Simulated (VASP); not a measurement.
Set up this calculation in VASP 6.6.1, as the native input.

```
Task                   : band structure
Functional             : SCAN
Potentials or basis    : VASP PAW PBE potentials, release 64 (Te, Sn_d, Zr_sv)
Cutoff                 : 520 eV
k mesh                 : 5 × 5 × 3
Occupations            : fermi-dirac, width 0.05 eV
Spin                   : no spin polarisation
Further INCAR settings : ALGO = Normal; EDIFF = 1e-06; NBANDS = 41
```

The structure of ZrSnTe lies in POSCAR:

```
ZrSnTe
1.0
    4.0970792600      0.0000000000      0.0000000000
    0.0000000000      4.0970792600      0.0000000000
    0.0000000000      0.0000000000      8.7858365800
Te Sn Zr
2 2 2
Direct
    0.0000000000      0.5000000000      0.3805865400
    0.5000000000      0.0000000000      0.6194134600
    0.5000000000      0.5000000000      0.0000000000
    0.0000000000      0.0000000000      0.0000000000
    0.0000000000      0.5000000000      0.7364346300
    0.5000000000      0.0000000000      0.2635653700
```

The cell comes from a database or a generator and needn't be the stable form of this composition.

These files were run (other wordings do the same):

INCAR

```
SYSTEM = ZrSnTe
ALGO = Normal
EDIFF = 1E-6
ENCUT = 520
ISIF = 2
ISMEAR = -1
LASPH = .TRUE.
LCHARG = .FALSE.
LMAXMIX = 4
LMIXTAU = .TRUE.
LREAL = .FALSE.
LWAVE = .FALSE.
METAGGA = SCAN
NBANDS = 41
NELM = 80
PREC = Accurate
SIGMA = 0.05
```

KPOINTS

```
k-points
0
G
  5 5 3
  0 0 0
```

KPOINTS_OPT

```
path GXMGZRAZ,XR,MA
10
line-mode
reciprocal
 0.0000000000  0.0000000000  0.0000000000  G
 0.0000000000  0.5000000000  0.0000000000  X

 0.0000000000  0.5000000000  0.0000000000  X
 0.5000000000  0.5000000000  0.0000000000  M

 0.5000000000  0.5000000000  0.0000000000  M
 0.0000000000  0.0000000000  0.0000000000  G

 0.0000000000  0.0000000000  0.0000000000  G
 0.0000000000  0.0000000000  0.5000000000  Z

 0.0000000000  0.0000000000  0.5000000000  Z
 0.0000000000  0.5000000000  0.5000000000  R

 0.0000000000  0.5000000000  0.5000000000  R
 0.5000000000  0.5000000000  0.5000000000  A

 0.5000000000  0.5000000000  0.5000000000  A
 0.0000000000  0.0000000000  0.5000000000  Z

 0.0000000000  0.5000000000  0.0000000000  X
 0.0000000000  0.5000000000  0.5000000000  R

 0.5000000000  0.5000000000  0.0000000000  M
 0.5000000000  0.5000000000  0.5000000000  A
```

Potentials or basis: VASP PAW PBE potentials, release 64 (Te, Sn_d, Zr_sv).

The run is started by

```bash
$ cat potpaw_PBE.64/Te/POTCAR potpaw_PBE.64/Sn_d/POTCAR potpaw_PBE.64/Zr_sv/POTCAR > POTCAR
$ mpirun -np 1 vasp_std > vasp.out
```

It gave:

```
Pressure                : -1.4 GPa
Largest force           : 0.138 eV/Å
Band gap along the path : none (metal or under the smearing width)
```

Caveat: the PAW data sets were made with another functional, which shifts forces and pressure a little; spin-orbit coupling is left out, which moves the levels of the heavy elements.

Wall time 22 min on 1 thread of Intel(R) Xeon(R) Platinum 8375C CPU @ 2.90GHz (Ice Lake) (shared host), peak memory 0.3 GiB.
